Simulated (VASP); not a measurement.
# AlInSb2 (Pm) in VASP: a series of runs

The runs below take AlInSb2 through single point, with PBEsol.

All numbers are computed with VASP 6.6.1; they aren't measurements. Logs are shortened: lines on timing, memory, paths and dates and some standing lists are left out, and cuts for length are marked.

## (1) The cell of the first run

Symmetry: Pm, No. 6, monoclinic system. The conventional cell has a = 4.530 Å, b = 4.530 Å, c = 6.183 Å, α = 90.00°, β = 90.00°, γ = 90.00°. Within 3.5 Å of Al (site symmetry m) lie 4 Sb at 2.68 to 2.72 Å. Within 3.7 Å of In (site symmetry m) lie 4 Sb at 2.77 to 2.84 Å. Within 3.6 Å of Sb (site symmetry m) lie 2 Al at 2.72 Å and 2 In at 2.77 to 2.83 Å. Within 3.5 Å of Sb (site symmetry m) lie 2 Al at 2.68 to 2.69 Å and 2 In at 2.84 Å.

## (2) Single point, PBEsol (atoms displaced along a vibrational mode, the cell strained)

INCAR reads:

```
PREC = Accurate ; ENCUT = 500
EDIFF = 1E-6 ; ISMEAR = 0
SIGMA = 0.05 ; LREAL = False
LASPH = True ; NELM = 120
ALGO = Normal ; ISIF = 2
LWAVE = False ; LCHARG = True
GGA = PS ; LELF = True
LVHAR = True ; NBANDS = 21
GGA_COMPAT = False
```

KPOINTS reads:

```
Automatic mesh
0
Gamma
  8 8 6
```

POSCAR reads:

```
AlInSb2
1.0
    4.5297125026      0.0000000000      0.0000000000
    0.0000000000      4.5297125026      0.0000000000
    0.0000000000      0.0000000000      6.1831993478
Al In Sb
1 1 2
Direct
   -0.0582238177      0.0000000000      0.0000000000
    0.5403680241      0.5000000000      0.5000000000
    0.0321365804      0.5000000000      0.2334933427
    0.4426990995      0.0000000000      0.7665066573
```

Potentials or basis: VASP PAW PBE potentials, release 64 (Al, In_d, Sb).

Started as:

```bash
$ cat potpaw_PBE.64/Al/POTCAR potpaw_PBE.64/In_d/POTCAR potpaw_PBE.64/Sb/POTCAR > POTCAR
$ mpirun -np 1 vasp_std > vasp.out
```

OUTCAR:

```text
PREC = Accurate
   ENCUT = 500
   EDIFF = 1E-6
   ISMEAR = 0
   LREAL = False
   LASPH = True
   NELM = 120
   ISIF = 2
   GGA = PS

 ion  position               nearest neighbor table
   1  0.942  0.000  0.000-   4 2.68   4 2.69   3 2.72   3 2.72
   2  0.540  0.500  0.500-   3 2.77   3 2.83   4 2.84   4 2.84
   3  0.032  0.500  0.233-   1 2.72   1 2.72   2 2.77   2 2.83
   4  0.443  0.000  0.767-   1 2.68   1 2.69   2 2.84   2 2.84

  LATTYP: Found a simple tetragonal cell.
 ALAT       =     4.5297125026
 C/A-ratio  =     1.3650313004

  Lattice vectors:

 A1 = (   4.5297125026,   0.0000000000,   0.0000000000)
 A2 = (   0.0000000000,   4.5297125026,   0.0000000000)
 A3 = (   0.0000000000,   0.0000000000,   6.1831993478)

Analysis of symmetry for initial positions (statically):
=====================================================================
 Subroutine PRICEL returns:
 Original cell was already a primitive cell.

 Routine SETGRP: Setting up the symmetry group for a
 simple tetragonal supercell.

 Subroutine GETGRP returns: Found  2 space group operations
 (whereof  2 operations were pure point group operations)
 out of a pool of 16 trial point group operations.

The static configuration has the point symmetry C_1h.

Analysis of symmetry for dynamics (positions and initial velocities):
=====================================================================
 Subroutine PRICEL returns:
 Original cell was already a primitive cell.

 Routine SETGRP: Setting up the symmetry group for a
 simple tetragonal supercell.

 Subroutine GETGRP returns: Found  2 space group operations
 (whereof  2 operations were pure point group operations)
 out of a pool of 16 trial point group operations.

The dynamic configuration has the point symmetry C_1h.

 Subroutine INISYM returns: Found  2 space group operations
 (whereof  2 operations are pure point group operations),
 and found     1 'primitive' translations

----------------------------------------------------------------------------------------

                                     Primitive cell

  volume of cell :     126.8687

  direct lattice vectors                    reciprocal lattice vectors
     4.529712503  0.000000000  0.000000000     0.220764563  0.000000000  0.000000000
     0.000000000  4.529712503  0.000000000     0.000000000  0.220764563  0.000000000
     0.000000000  0.000000000  6.183199348     0.000000000  0.000000000  0.161728572

  length of vectors
     4.529712503  4.529712503  6.183199348     0.220764563  0.220764563  0.161728572

  position of ions in fractional coordinates (direct lattice)
     0.941776182  0.000000000  0.000000000
     0.540368024  0.500000000  0.500000000
     0.032136580  0.500000000  0.233493343
     0.442699099  0.000000000  0.766506657

  ion indices of the primitive-cell ions
   primitive index   ion index
                 1           1
                 2           2
                 3           3
                 4           4

----------------------------------------------------------------------------------------

 KPOINTS: Automatic mesh

Automatic generation of k-mesh.
 Grid dimensions read from file:
 generate k-points for:    8    8    6

 Generating k-lattice:

  Cartesian coordinates                     Fractional coordinates (reciprocal lattice)
     0.027595570  0.000000000  0.000000000     0.125000000  0.000000000  0.000000000
     0.000000000  0.027595570  0.000000000     0.000000000  0.125000000  0.000000000
     0.000000000  0.000000000  0.026954762     0.000000000  0.000000000  0.166666667

  Length of vectors
     0.027595570  0.027595570  0.026954762

  Shift w.r.t. Gamma in fractional coordinates (k-lattice)
     0.000000000  0.000000000  0.000000000

 Subroutine IBZKPT returns following result:
 ===========================================

 Found    130 irreducible k-points:

 Following reciprocal coordinates:
            Coordinates               Weight
  0.000000  0.000000  0.000000      1.000000
  0.125000  0.000000  0.000000      2.000000
  0.000000  0.125000  0.000000      2.000000
  0.250000  0.000000  0.000000      2.000000
  0.000000  0.250000  0.000000      2.000000
  0.375000  0.000000  0.000000      2.000000
[... 16 lines left out ...]
  0.500000  0.375000  0.000000      2.000000
 -0.375000  0.500000  0.000000      2.000000
 [... further k-points ...]
   k-points           NKPTS =    130   k-points in BZ     NKDIM =    130   number of bands    NBANDS=     21
   number of dos      NEDOS =    301   number of ions     NIONS =      4
   total plane-waves  NPLWV =  62208
   dimension x,y,z NGX =    36 NGY =   36 NGZ =   48
   dimension x,y,z NGXF=    72 NGYF=   72 NGZF=   96
   ions per type =               1   1   2
   NGX,Y,Z   is equivalent  to a cutoff of  13.21, 13.21, 12.91 a.u.
   NGXF,Y,Z  is equivalent  to a cutoff of  26.42, 26.42, 25.81 a.u.
 SYSTEM =  unknown system
   PREC   = accura    normal or accurate (medium, high low for compatibility)
   ISTART =      0    job   : 0-new  1-cont  2-samecut
   ICHARG =      2    charge: 1-file 2-atom 10-const
   ISPIN  =      1    spin polarized calculation?
   LNONCOLLINEAR =      F non collinear calculations
   LSORBIT =      F    spin-orbit coupling
   LASPH  =      T    aspherical Exc in radial PAW
   ENCUT  =  500.0 eV  36.75 Ry    6.06 a.u.   8.26  8.26 11.27*2*pi/ulx,y,z
   NELM   =    120;   NELMIN=  2; NELMDL= -5     # of ELM steps
   EDIFF  = 0.1E-05   stopping-criterion for ELM
   LREAL  =      F    real-space projection
[... 7 lines left out ...]
   TEBEG  =    0.0;   TEEND  =   0.0 temperature during run
   PSTRESS=    0.0 pullay stress
   NELECT =      26.0000    total number of electrons
   NUPDOWN=      -1.0000    fix difference up-down
   EMIN   =  10.00;   EMAX   =-10.00  energy-range for DOS
   EFERMI =   0.00;   METHOD = LEGACY
   ISMEAR =     0;   SIGMA  =   0.05  broadening in eV -4-tet -1-fermi 0-gaus
   EFERMI_NEDOS =   21; number of points for ismear=-14 and -15
   IALGO  =     38    algorithm
   IMIX   =      4    mixing-type and parameters
     AMIX     =   0.40;   BMIX     =  1.00
     AMIX_MAG =   1.60;   BMIX_MAG =  1.00
  volume/ion in A,a.u.               =      31.72       214.04
  Fermi-wavevector in a.u.,A,eV,Ry     =   0.965194  1.823951 12.675170  0.931599
  Thomas-Fermi vector in A             =   2.094889
   LORBIT       =      0    0 simple, 1 ext, 2 COOP (PROOUT), +10 PAW based schemes
   GGA     = PS    functional components
   LHFCALC =     F    Hartree Fock is set to
   AEXX    =    0.0000 exact exchange contribution
   IVDW    =     0    specifies the selected vdW correction
   LEPSILON=     F    determine dielectric tensor
   LRPA    =     F    only Hartree local field effects (RPA)
 non-spin polarized calculation
 Gauss-broadening in eV      SIGMA  =   0.05
  energy-cutoff  :      500.00
  volume of cell :      126.87
 maximum number of plane-waves:      3248
 NGX is ok and might be reduce to    36
   NGX = 17   NGY = 17   NGZ = 23

 number of electron      26.0000003 magnetization

 Free energy of the ion-electron system (eV)
  ---------------------------------------------------
  ext. energy  EPLUGINS =         0.00000000
  ---------------------------------------------------
  free energy    TOTEN  =       -16.45338303 eV

  energy without entropy =      -16.45338303  energy(sigma->0) =      -16.45338303

 E-fermi :   5.0584     XC(G=0):  -8.8329

 val. band max:        4.8564722310   @ k =   0.0000   0.0000   0.0000
 cond. band min:       5.2534370335   @ k =   0.0000   0.0000   0.0000
 fundamental gap:      0.3969648025
 Fermi energy:         5.0583631433

 k-point     1 :       0.0000    0.0000    0.0000
  band No.  band energies     occupation
      1      -9.6565      2.00000
      2      -9.6081      2.00000
      3      -9.5915      2.00000
      4      -9.5489      2.00000
      5      -9.5343      2.00000
      6      -5.9023      2.00000
[... 13 lines left out ...]
     20      10.3731      0.00000
     21      11.7512      0.00000

 k-point     2 :       0.1250    0.0000    0.0000
  band No.  band energies     occupation
      1      -9.6552      2.00000
      2      -9.6103      2.00000
      3      -9.5913      2.00000
      4      -9.5479      2.00000
      5      -9.5356      2.00000
      6      -5.8094      2.00000
[... 13 lines left out ...]
     20      10.8921      0.00000
     21      11.1510      0.00000

 k-point     3 :       0.0000    0.1250    0.0000
  band No.  band energies     occupation
      1      -9.6533      2.00000
      2      -9.6078      2.00000
      3      -9.5962      2.00000
      4      -9.5477      2.00000
      5      -9.5355      2.00000
      6      -5.8102      2.00000
[... 13 lines left out ...]
     20      10.7632      0.00000
     21      11.2902      0.00000

 k-point     4 :       0.2500    0.0000    0.0000
  band No.  band energies     occupation
      1      -9.6553      2.00000
      2      -9.6126      2.00000
      3      -9.5906      2.00000
      4      -9.5451      2.00000
      5      -9.5385      2.00000
      6      -5.5405      2.00000
[... 13 lines left out ...]
     20      10.4562      0.00000
     21      11.1095      0.00000

 k-point     5 :       0.0000    0.2500    0.0000
  band No.  band energies     occupation
      1      -9.6460      2.00000
      2      -9.6083      2.00000
      3      -9.6061      2.00000
      4      -9.5445      2.00000
      5      -9.5384      2.00000
      6      -5.5434      2.00000
[... 13 lines left out ...]
     20      10.5104      0.00000
     21      11.1529      0.00000

 k-point     6 :       0.3750    0.0000    0.0000
  band No.  band energies     occupation
      1      -9.6599      2.00000
      2      -9.6108      2.00000
      3      -9.5900      2.00000
      4      -9.5418      2.00000
      5      -9.5415      2.00000
      6      -5.1333      2.00000
[... 13 lines left out ...]
     20      10.0746      0.00000
     21      10.6544      0.00000

 k-point     7 :       0.0000    0.3750    0.0000
  band No.  band energies     occupation
      1      -9.6393      2.00000
      2      -9.6185      2.00000
      3      -9.6060      2.00000
      4      -9.5419      2.00000
      5      -9.5405      2.00000
      6      -5.1345      2.00000
[... 13 lines left out ...]
     20      10.1118      0.00000
     21      10.4929      0.00000
[... 291 lines left out ...]
      1      -9.6596      2.00000
      2      -9.6194      2.00000
      3      -9.5807      2.00000
      4      -9.5480      2.00000
      5      -9.5387      2.00000
      6      -4.4730      2.00000
[... 13 lines left out ...]
     20      11.8949      0.00000
     21      12.1147      0.00000

 k-point    21 :      -0.2500    0.5000    0.0000
  band No.  band energies     occupation
      1      -9.6410      2.00000
      2      -9.6352      2.00000
      3      -9.5853      2.00000
      4      -9.5480      2.00000
      5      -9.5381      2.00000
      6      -4.3957      2.00000
[... 13 lines left out ...]
     20      11.8890      0.00000
     21      11.9739      0.00000

 k-point    22 :       0.3750    0.3750    0.0000
  band No.  band energies     occupation
      1      -9.6533      2.00000
      2      -9.6295      2.00000
      3      -9.5762      2.00000
      4      -9.5502      2.00000
      5      -9.5380      2.00000
      6      -4.4554      2.00000
[... 13 lines left out ...]
     20      11.9480      0.00000
     21      12.2551      0.00000

 k-point    23 :       0.5000    0.3750    0.0000
  band No.  band energies     occupation
      1      -9.6574      2.00000
      2      -9.6293      2.00000
      3      -9.5719      2.00000
      4      -9.5516      2.00000
      5      -9.5371      2.00000
      6      -4.1856      2.00000
[... 13 lines left out ...]
     20      12.7339      0.00000
     21      12.9007      0.00000

 k-point    24 :      -0.3750    0.5000    0.0000
  band No.  band energies     occupation
      1      -9.6519      2.00000
      2      -9.6341      2.00000
      3      -9.5730      2.00000
      4      -9.5516      2.00000
      5      -9.5370      2.00000
      6      -4.1228      2.00000
[... 13 lines left out ...]
     20      12.7273      0.00000
     21      12.7453      0.00000

 [... further k-points ...]
[... 5 lines left out ...]
  --------------------------------------------------------------------------------------
  -------------------------------------------------------------------------------------
  Total       -0.2826541     -0.9598678      0.3041374      0.0000000      0.0000000     -0.3154323
  in kB       -3.5695326    -12.1218104      3.8408368      0.0000000      0.0000000     -3.9834758
  external PRESSURE =      -3.9501687 kB  Pullay stress =       0.0000000 kB

 VOLUME and BASIS-vectors are now :
 -----------------------------------------------------------------------------
  energy-cutoff  :      500.00
  volume of cell :      126.87
      direct lattice vectors                 reciprocal lattice vectors
     4.529712503  0.000000000  0.000000000     0.220764563  0.000000000  0.000000000
     0.000000000  4.529712503  0.000000000     0.000000000  0.220764563  0.000000000
     0.000000000  0.000000000  6.183199348     0.000000000  0.000000000  0.161728572

 POSITION                                       TOTAL-FORCE (eV/Angst)
 -----------------------------------------------------------------------------------
      4.26598      0.00000      0.00000         0.086222      0.000000      0.178863
      2.44771      2.26486      3.09160        -0.219712      0.000000      0.251582
      0.14557      2.26486      1.44374        -0.181085      0.000000     -0.233024
      2.00530      0.00000      4.73946         0.314576      0.000000     -0.197421
 -----------------------------------------------------------------------------------
    total drift:                                0.000382     -0.000000     -0.000064

  FREE ENERGIE OF THE ION-ELECTRON SYSTEM (eV)
  ---------------------------------------------------
  free  energy   TOTEN  =       -16.4533830285 eV

  energy  without entropy=      -16.4533830285  energy(sigma->0) =      -16.45338303
```

It took 3.7 min on 1 thread of Oxide Virtual Turin-like, shared host; peak memory 0.45 GiB.

Results:

```yaml
Free_energy: -16.4534 eV
Pressure: -0.4 GPa
Largest_force: 0.371 eV/Å
Band_gap_on_the_k_mesh: 0.40 eV
```

Forces in eV/Å, atoms in the order of the input:
```
Al   0.086  0.000  0.179
In  -0.220  0.000  0.252
Sb  -0.181  0.000 -0.233
Sb   0.315  0.000 -0.197
```

Stress tensor (GPa, compression positive):
```
-0.36  0.00 -0.40
 0.00 -1.21  0.00
-0.40  0.00  0.38
```

Caveat: the cell differs from its parent crystal (atoms displaced along a vibrational mode, the cell strained); semilocal functionals underestimate gaps, and a narrow one can read as zero; the PAW data sets were made with another functional, which shifts forces and pressure a little; spin-orbit coupling is left out, which moves the levels of the heavy elements.

## (3) Single point, PBEsol (atoms displaced along a vibrational mode)

INCAR reads:

```
PREC     = Accurate       # precision mode
ENCUT    = 500            # plane-wave cutoff, eV
EDIFF    = 1E-6           # SCF threshold, eV
ISMEAR   = 0              # smearing method
SIGMA    = 0.05           # smearing width, eV
LREAL    = False          # projectors in reciprocal space
LASPH    = True           # aspherical terms in the spheres
NELM     = 120            # most SCF steps
ALGO     = Normal         # electronic algorithm
ISIF     = 2              # what is computed and relaxed
LWAVE    = False          # write WAVECAR
LCHARG   = False          # write CHGCAR
GGA      = PS             # functional
NBANDS   = 21             # bands
GGA_COMPAT= False
```

KPOINTS reads:

```
regular mesh
0
Gamma
  8 8 6
```

POSCAR reads:

```
AlInSb2
1.0
    4.4775490561      0.0000000000      0.0000000000
    0.0000000000      4.4775490561      0.0000000000
    0.0000000000      0.0000000000      6.3307047689
Al In Sb
1 1 2
Direct
   -0.0582238177      0.0000000000      0.0000000000
    0.5403680241      0.5000000000      0.5000000000
    0.0321365804      0.5000000000      0.2334933427
    0.4426990995      0.0000000000      0.7665066573
```

Potentials or basis: VASP PAW PBE potentials, release 64 (Al, In_d, Sb).

Started as:

```bash
$ cat potpaw_PBE.64/Al/POTCAR potpaw_PBE.64/In_d/POTCAR potpaw_PBE.64/Sb/POTCAR > POTCAR
$ mpirun -np 1 vasp_std > vasp.out
```

Run time: 3.8 min. Hardware: 1 thread of Oxide Virtual Turin-like, shared host; peak memory 0.45 GiB.

The run converged. Its results:

```yaml
Free_energy: -16.4652 eV
Pressure: -0.4 GPa
Largest_force: 0.377 eV/Å
Band_gap_on_the_k_mesh: 0.36 eV
```

Forces in eV/Å, atoms in the order of the input:
```
Al   0.088  0.000  0.176
In  -0.217  0.000  0.244
Sb  -0.177  0.000 -0.200
Sb   0.306  0.000 -0.221
```

Stress tensor (GPa, compression positive):
```
-0.01  0.00 -0.34
 0.00 -0.81  0.00
-0.34  0.00 -0.31
```

Levels at points of the mesh, in eV from the valence-band top:
| k point | band 10 | band 11 | band 12 | band 13 | band 14 | band 15 | band 16 | band 17 |
| --- | --- | --- | --- | --- | --- | --- | --- | --- |
| (0.00, 0.00, 0.00) | -2.35 | -0.45 | -0.21 | 0.00 | 0.36 | 1.12 | 1.34 | 2.84 |
| (0.50, 0.00, 0.00) | -3.08 | -2.79 | -1.34 | -0.83 | 1.79 | 2.42 | 4.06 | 4.07 |
| (0.00, 0.50, 0.00) | -3.02 | -2.77 | -1.45 | -0.98 | 1.75 | 2.32 | 4.09 | 4.19 |
| (0.50, 0.50, 0.00) | -2.44 | -2.32 | -2.27 | -2.20 | 0.58 | 0.98 | 1.01 | 1.52 |
| (0.00, 0.00, 0.50) | -1.84 | -1.74 | -1.35 | -1.24 | 1.27 | 1.54 | 2.36 | 2.69 |
| (0.50, 0.00, 0.50) | -1.30 | -1.15 | -1.06 | -0.72 | 0.48 | 0.82 | 3.36 | 3.43 |
| (0.00, 0.50, 0.50) | -1.41 | -1.02 | -0.96 | -0.86 | 0.49 | 0.78 | 3.25 | 3.35 |
| (0.50, 0.50, 0.50) | -3.21 | -3.01 | -2.84 | -2.81 | 3.21 | 3.31 | 4.01 | 4.05 |

Caveat: the cell differs from its parent crystal (atoms displaced along a vibrational mode); semilocal functionals underestimate gaps, and a narrow one can read as zero; the PAW data sets were made with another functional, which shifts forces and pressure a little; spin-orbit coupling is left out, which moves the levels of the heavy elements. A k mesh can miss the band edges.
